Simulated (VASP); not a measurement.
# YCo5: how cutoff and mesh change the moments

How far do the magnetic moments of YCo5 depend on cutoff and mesh? The starting structure is a measured crystal structure from the Crystallography Open Database. The reference starts from ferromagnetic moments.

Main program and level: VASP 6.6.1; Kohn-Sham DFT with plane waves and PAW; PBEsol.

**1. Set-up**

Symmetry: P6/mmm, No. 191, hexagonal system. The conventional cell has a = 4.942 Å, b = 4.942 Å, c = 3.976 Å, α = 90.00°, β = 90.00°, γ = 120.00°. Nearest to Y lie 18 Co at 2.85 to 3.17 Å. Nearest to Co lie 8 Co at 2.45 to 2.47 Å and 4 Y at 3.17 Å. Nearest to Co lie 9 Co at 2.45 to 2.85 Å and 3 Y at 2.85 Å. Farther neighbours are not listed.

**2. Reference run**

INCAR

```
SYSTEM = YCo5
PREC = Accurate
ENCUT = 400
EDIFF = 1E-06
NELM = 150
ISMEAR = 1
SIGMA = 0.1
LREAL = .FALSE.
ALGO = Normal
GGA = PS
NBANDS = 37
ISPIN = 2
MAGMOM = 0 2 2 2 2 2
LMAXMIX = 4
LORBIT = 11
LWAVE = .FALSE.
LCHARG = .FALSE.
KPAR = 4
```

POSCAR

```
YCo5
1.0
    4.9420000000      0.0000000000      0.0000000000
   -2.4710000000      4.2798975455      0.0000000000
    0.0000000000      0.0000000000      3.9760000000
Y Co
1 5
Direct
    0.0000000000      0.0000000000      0.0000000000
    0.0000000000      0.5000000000      0.5000000000
    0.5000000000      0.5000000000      0.5000000000
    0.5000000000      0.0000000000      0.5000000000
    0.6666666667      0.3333333333      0.0000000000
    0.3333333333      0.6666666667      0.0000000000
```

KPOINTS

```
Automatic mesh
0
Gamma
6 6 8
0 0 0
```

The projector-augmented-wave data sets are Y_sv and Co (PBE family, release 64).

Started as:

```console
mpirun -np 4 vasp_std
```

Log:

```text
[banner, memory and clock lines left out]
running    4 mpi-ranks, on    1 nodes
 distrk:  each k-point on    1 cores,    4 groups
 distr:  one band on    1 cores,    1 groups

 POSCAR found type information on POSCAR Y Co
 POSCAR found :  2 types and       6 ions
|                                                                             |
|               ----> ADVICE to this user running VASP <----                  |
|                                                                             |
|     You enforced a specific xc type in the INCAR file but a different       |
|     [... a line on the potential file left out ...]
|     I HOPE YOU KNOW WHAT YOU ARE DOING!                                     |
|                                                                             |

 LDA part: xc-table for (Slater+PW92), standard interpolation
 POSCAR, INCAR and KPOINTS ok, starting setup
 FFT: planning ... GRIDC
 FFT: planning ... GRID_SOFT
 FFT: planning ... GRID
 WAVECAR not read
 entering main loop
       N       E                     dE             d eps       ncg     rms          rms(c)
DAV:   1     0.386953877160E+03    0.38695E+03   -0.21321E+04  5180   0.157E+03
DAV:   2    -0.200585342716E+02   -0.40701E+03   -0.39257E+03  5180   0.379E+02
DAV:   3    -0.511842464875E+02   -0.31126E+02   -0.28069E+02  5750   0.124E+02
DAV:   4    -0.530975373522E+02   -0.19133E+01   -0.18840E+01  8179   0.255E+01
DAV:   5    -0.531431358353E+02   -0.45598E-01   -0.45539E-01  7191   0.347E+00    0.534E+01
DAV:   6    -0.566878178783E+02   -0.35447E+01   -0.11801E+02  5754   0.125E+02    0.356E+01
DAV:   7    -0.588810121070E+02   -0.21932E+01   -0.70308E+01  6241   0.162E+02    0.441E+01
DAV:   8    -0.458466573075E+02    0.13034E+02   -0.30377E+01  6731   0.817E+01    0.176E+01
DAV:   9    -0.459959791082E+02   -0.14932E+00   -0.53227E+00  6931   0.252E+01    0.165E+01
DAV:  10    -0.458951789274E+02    0.10080E+00   -0.97096E-01  6764   0.139E+01    0.999E+00
DAV:  11    -0.459380805622E+02   -0.42902E-01   -0.52952E-01  6502   0.842E+00    0.588E+00
DAV:  12    -0.458823545770E+02    0.55726E-01   -0.15906E-01  8019   0.794E+00    0.138E+00
DAV:  13    -0.458849044147E+02   -0.25498E-02   -0.47126E-02  6885   0.222E+00    0.101E+00
DAV:  14    -0.458840406231E+02    0.86379E-03   -0.95228E-03  6711   0.204E+00    0.320E-01
DAV:  15    -0.458842873064E+02   -0.24668E-03   -0.17199E-03  6725   0.458E-01    0.230E-01
DAV:  16    -0.458842110428E+02    0.76264E-04   -0.34421E-04  7600   0.283E-01    0.119E-01
DAV:  17    -0.458842790318E+02   -0.67989E-04   -0.11321E-04  7472   0.149E-01    0.928E-02
DAV:  18    -0.458842656553E+02    0.13376E-04   -0.20224E-05  7207   0.802E-02    0.433E-02
DAV:  19    -0.458842618450E+02    0.38102E-05   -0.19604E-05  7597   0.631E-02    0.134E-02
DAV:  20    -0.458842615667E+02    0.27832E-06   -0.28906E-06  3813   0.184E-02
   1 F= -.45884262E+02 E0= -.45883308E+02  d E =-.286046E-02  mag=     7.2975
```

Elapsed: 57 s, on 4 MPI ranks of Intel Xeon Platinum 8375C at 2.90GHz (Ice Lake), shared host; peak memory 1.1 GiB.

Lines that name or quote the potential files are left out of all logs, and their timing lines are given in words.

From OUTCAR (step 2):

```text
ion  position               nearest neighbor table
   1  0.000  0.000  0.000-   5 2.85   6 2.85   6 2.85   5 2.85   5 2.85   6 2.85   2 3.17   3 3.17
                             2 3.17   2 3.17   2 3.17   3 3.17   3 3.17   3 3.17   4 3.17   4 3.17
   2  0.000  0.500  0.500-   5 2.45   6 2.45   5 2.45   6 2.45   4 2.47   4 2.47   3 2.47   3 2.47
                             1 3.17   1 3.17   1 3.17   1 3.17
   3  0.500  0.500  0.500-   5 2.45   6 2.45   5 2.45   6 2.45   4 2.47   4 2.47   2 2.47   2 2.47
                             1 3.17   1 3.17   1 3.17   1 3.17
   4  0.500  0.000  0.500-   5 2.45   6 2.45   5 2.45   6 2.45   2 2.47   3 2.47   3 2.47   2 2.47
                             1 3.17   1 3.17   1 3.17   1 3.17
   5  0.667  0.333  0.000-   4 2.45   4 2.45   2 2.45   2 2.45   3 2.45   3 2.45   6 2.85   1 2.85
                             6 2.85   1 2.85   1 2.85   6 2.85
   6  0.333  0.667  0.000-   4 2.45   4 2.45   2 2.45   2 2.45   3 2.45   3 2.45   5 2.85   1 2.85
                             5 2.85   1 2.85   1 2.85   5 2.85

  LATTYP: Found a hexagonal cell.
 ALAT       =     4.9420000000
 C/A-ratio  =     0.8045325779

 Subroutine GETGRP returns: Found 24 space group operations
 (whereof 24 operations were pure point group operations)

The static configuration has the point symmetry D_6h.

 Found     35 irreducible k-points:

   k-points           NKPTS =     35   k-points in BZ     NKDIM =     35   number of bands    NBANDS=     37

   dimension x,y,z NGX =    32 NGY =   32 NGZ =   28
   dimension x,y,z NGXF=    64 NGYF=   64 NGZF=   56

   ENCUT  =  400.0 eV  29.40 Ry    5.42 a.u.   8.06  8.06  6.48*2*pi/ulx,y,z

   NELECT =      56.0000    total number of electrons

 k-points in reciprocal lattice and weights: Automatic mesh
   0.00000000  0.00000000  0.00000000       0.003
   0.16666667 -0.00000000  0.00000000       0.021
   0.33333333  0.00000000  0.00000000       0.021
   0.50000000  0.00000000  0.00000000       0.010
   0.16666667  0.16666667  0.00000000       0.021
   0.33333333  0.16666667  0.00000000       0.042
   0.33333333  0.33333333  0.00000000       0.007
   0.00000000  0.00000000  0.12500000       0.007
   0.16666667 -0.00000000  0.12500000       0.042
[...]
0.33333333  0.16666667  0.50000000       0.042
   0.33333333  0.33333333  0.50000000       0.007

 average (electrostatic) potential at core
       1 -32.1333       2 -80.7332       3 -80.7332       4 -80.7332       5 -80.7211
       6 -80.7211

 E-fermi :   7.5541

 spin component 1
 k-point     1 :       0.0000    0.0000    0.0000
  band No.  band energies     occupation
    ...
     26       6.2136      1.00000
     27       6.2136      1.00000
     28       7.0613      1.00000
     29       7.0716      1.00000
     30       7.0716      1.00000
     31       8.5286     -0.00000
     32       8.7331     -0.00000
     33       8.7331     -0.00000
     34       8.9818     -0.00000
     35       9.6047      0.00000
    ...

 k-point     2 :       0.1667   -0.0000    0.0000
  band No.  band energies     occupation
    ...
     27       6.1908      1.00000
     28       6.7104      1.00000
     29       6.8000      1.00000
     30       7.0720      1.00000
     31       7.2677      1.00020
     32       8.6695     -0.00000
     33       8.7612     -0.00000
     34       9.1649     -0.00000
     35      10.1642      0.00000
     36      10.2622      0.00000
    ...

 k-point     3 :       0.3333    0.0000    0.0000
  band No.  band energies     occupation
    ...
     27       6.1206      1.00000
     28       6.1244      1.00000
     29       6.2678      1.00000
     30       6.4467      1.00000
     31       7.0731      1.00000
     32       7.9538     -0.00000
     33       8.7210     -0.00000
     34       9.4283     -0.00000
     35      10.2455      0.00000
     36      10.4966      0.00000
    ...

 k-point     4 :       0.5000    0.0000    0.0000
  band No.  band energies     occupation
    ...
     27       6.0612      1.00000
     28       6.0700      1.00000
     29       6.1039      1.00000
     30       6.2000      1.00000
     31       7.0738      1.00000
     32       7.6798     -0.03530
     33       8.8010     -0.00000
     34       9.5437     -0.00000
     35      10.1497      0.00000
     36      10.5204      0.00000
    ...

 k-point     5 :       0.1667    0.1667    0.0000
  band No.  band energies     occupation
    ...
     27       6.1363      1.00000
     28       6.2743      1.00000
     29       6.3431      1.00000
     30       6.8263      1.00000
     31       7.0724      1.00000
     32       7.6006      0.14978
     33       9.1194     -0.00000
     34       9.4028     -0.00000
     35      10.2185      0.00000
     36      10.4840      0.00000
    ...

 k-point     6 :       0.3333    0.1667    0.0000
  band No.  band energies     occupation
    ...
     28       6.0541      1.00000
     29       6.1345      1.00000
     30       6.3783      1.00000
     31       7.0728      1.00000
     32       7.1297      1.00000
     33       9.1648     -0.00000
     34       9.7035      0.00000
     35      10.2515      0.00000
     36      10.4550      0.00000
     37      11.1109      0.00000

  Total       -4.9204990     -4.9204990     -5.6899272      0.0000000      0.0000000      0.0000000
  in kB      -93.7426528    -93.7426528   -108.4013775      0.0000000      0.0000000      0.0000000
  external PRESSURE =     -98.6288944 kB  Pullay stress =       0.0000000 kB

  energy-cutoff  :      400.00
  volume of cell :       84.10
      direct lattice vectors                 reciprocal lattice vectors
     4.942000000  0.000000000  0.000000000     0.202347228  0.116825226  0.000000000
    -2.471000000  4.279897545  0.000000000     0.000000000  0.233650453  0.000000000
     0.000000000  0.000000000  3.976000000     0.000000000  0.000000000  0.251509054

 POSITION                                       TOTAL-FORCE (eV/Angst)
 -----------------------------------------------------------------------------------
      0.00000      0.00000      0.00000        -0.000000      0.000000      0.000000
     -1.23550      2.13995      1.98800        -0.000000      0.000000      0.000000
      1.23550      2.13995      1.98800        -0.000000      0.000000      0.000000
      2.47100      0.00000      1.98800        -0.000000      0.000000      0.000000
      2.47100      1.42663      0.00000         0.000000     -0.000000      0.000000
     -0.00000      2.85327      0.00000        -0.000000      0.000000     -0.000000
 -----------------------------------------------------------------------------------
    total drift:                               -0.000000      0.000000     -0.000000

  FREE ENERGIE OF THE ION-ELECTRON SYSTEM (eV)
  ---------------------------------------------------
  free  energy   TOTEN  =       -45.8842615667 eV

  energy  without entropy=      -45.8814011068  energy(sigma->0) =      -45.88330808

 total charge
# of ion       s       p       d       f       tot
--------------------------------------------------
    1        2.228   6.406   1.017   0.048   9.699
    2        0.508   0.471   7.221   0.000   8.199
    3        0.508   0.471   7.221   0.000   8.199
    4        0.508   0.471   7.221   0.000   8.199
    5        0.504   0.455   7.252   0.000   8.211
    6        0.504   0.455   7.252   0.000   8.211
--------------------------------------------------
tot          4.759   8.728  37.182   0.048  50.718

 magnetization (x)
# of ion       s       p       d       f       tot
--------------------------------------------------
    1       -0.013  -0.077  -0.214  -0.002  -0.306
    2       -0.004  -0.031   1.610   0.000   1.574
    3       -0.004  -0.031   1.610   0.000   1.574
    4       -0.004  -0.031   1.610   0.000   1.574
    5        0.003  -0.036   1.568   0.000   1.535
    6        0.003  -0.036   1.568   0.000   1.535
--------------------------------------------------
tot         -0.018  -0.242   7.750  -0.002   7.488

[... 6 further parts left out ...]
```

The PAW data sets were made with PBE, which is usual practice but a small mismatch for other functionals. At this level the cell is under a tension of 9.9 GPa, so at these settings it is away from equilibrium.

Reference: the moments inside the Co spheres have a mean size of 1.56 μB, and the cell carries 7.30 μB, with no gap.

**3. Run with a 4×4×4 mesh**

Against step 2 the input has a 4×4×4 mesh.

INCAR is that of step 2.

POSCAR is that of step 2.

KPOINTS

```
Automatic mesh
0
Gamma
4 4 4
0 0 0
```

Started as:

```console
mpirun -np 4 vasp_std
```

Log:

```text
[banner, memory and clock lines left out]
running    4 mpi-ranks, on    1 nodes
[...]
[... a notice as in an earlier step ...]

 LDA part: xc-table for (Slater+PW92), standard interpolation
 POSCAR, INCAR and KPOINTS ok, starting setup
[...]
entering main loop
       N       E                     dE             d eps       ncg     rms          rms(c)
DAV:   1     0.390475058654E+03    0.39048E+03   -0.21315E+04  1776   0.158E+03
DAV:   2    -0.198585686369E+02   -0.41033E+03   -0.39615E+03  1776   0.379E+02
DAV:   3    -0.511494273357E+02   -0.31291E+02   -0.28164E+02  1946   0.125E+02
DAV:   4    -0.530930782437E+02   -0.19437E+01   -0.19186E+01  2833   0.252E+01
[...]
DAV:  19    -0.458884098339E+02   -0.14661E-05   -0.36215E-05  2762   0.552E-02    0.299E-02
DAV:  20    -0.458884071395E+02    0.26944E-05   -0.56435E-06  1590   0.335E-02    0.130E-02
DAV:  21    -0.458884069314E+02    0.20810E-06   -0.19473E-06  1010   0.121E-02
   1 F= -.45888407E+02 E0= -.45884890E+02  d E =-.105498E-01  mag=     7.1943
```

Elapsed: 29 s, on 4 MPI ranks; peak memory 0.88 GiB; 1.9 min of CPU time.

OUTCAR, selected parts (step 3):

```text
  Total       -5.2008321     -5.2008321     -5.2748648      0.0000000     -0.0000000      0.0000000
  in kB      -99.0834051    -99.0834051   -100.4938367      0.0000000     -0.0000000      0.0000000
  external PRESSURE =     -99.5535489 kB  Pullay stress =       0.0000000 kB

 POSITION                                       TOTAL-FORCE (eV/Angst)
 -----------------------------------------------------------------------------------
      0.00000      0.00000      0.00000         0.000000      0.000000     -0.000000
     -1.23550      2.13995      1.98800         0.000000      0.000000     -0.000000
      1.23550      2.13995      1.98800         0.000000      0.000000     -0.000000
      2.47100      0.00000      1.98800         0.000000      0.000000     -0.000000
      2.47100      1.42663      0.00000         0.000000      0.000000     -0.000000
     -0.00000      2.85327      0.00000        -0.000000     -0.000000      0.000000
 -----------------------------------------------------------------------------------
    total drift:                               -0.000000      0.000000     -0.000000

  FREE ENERGIE OF THE ION-ELECTRON SYSTEM (eV)
  ---------------------------------------------------
  free  energy   TOTEN  =       -45.8884069314 eV

  energy  without entropy=      -45.8778571072  energy(sigma->0) =      -45.88489032

 magnetization (x)
# of ion       s       p       d       f       tot
--------------------------------------------------
    1       -0.012  -0.077  -0.219  -0.002  -0.310
    2       -0.005  -0.034   1.600   0.000   1.561
    3       -0.005  -0.034   1.600   0.000   1.561
    4       -0.005  -0.034   1.600   0.000   1.561
    5        0.001  -0.038   1.547   0.000   1.510
    6        0.001  -0.038   1.547   0.000   1.510
--------------------------------------------------
tot         -0.025  -0.254   7.675  -0.002   7.394

[... 1 part as in an earlier step ...]

[... 2 further parts left out ...]
[key lines of the parts left out:]
E-fermi :   7.5652
```

A 4×4×4 mesh: the moments inside the Co spheres have a mean size of 1.54 μB, and the cell carries 7.19 μB, with no gap.

**4. Run with a 10×10×10 mesh**

Against step 2 the input has a 10×10×10 mesh.

INCAR is that of step 3.

POSCAR is that of step 3.

KPOINTS

```
Automatic mesh
0
Gamma
10 10 10
0 0 0
```

Started as:

```console
mpirun -np 4 vasp_std
```

Log:

```text
[... set-up lines as in an earlier step ...]
 entering main loop
       N       E                     dE             d eps       ncg     rms          rms(c)
DAV:   1     0.384484974053E+03    0.38448E+03   -0.21209E+04 12432   0.157E+03
DAV:   2    -0.204099590198E+02   -0.40489E+03   -0.39041E+03 12452   0.377E+02
DAV:   3    -0.511993607278E+02   -0.30789E+02   -0.27626E+02 13524   0.123E+02
DAV:   4    -0.531025492294E+02   -0.19032E+01   -0.18784E+01 20131   0.253E+01
[...]
DAV:  18    -0.458852003107E+02    0.98751E-05   -0.21912E-05 17269   0.673E-02    0.352E-02
DAV:  19    -0.458851984570E+02    0.18538E-05   -0.10442E-05 15892   0.444E-02    0.985E-03
DAV:  20    -0.458851985848E+02   -0.12786E-06   -0.17769E-06  8134   0.119E-02
   1 F= -.45885199E+02 E0= -.45884081E+02  d E =-.335313E-02  mag=     7.0975
```

Run time: 1.9 min. Hardware: 4 MPI ranks; peak memory 1.5 GiB.

(Part 1 of 2 ends here.)

[Lines on the potential files, build, host, timing and source positions are cut from VASP's logs without a mark.]

[Logs are printed without paths, hosts, clocks, repeated set-up lines and the standing remarks that a program may print on its own settings, such as how far it seeks lower states.]

[Hosts, paths, dates, database ids (printed as entryN), source tags and the programs' standing remarks are cut or masked in the printed files.]
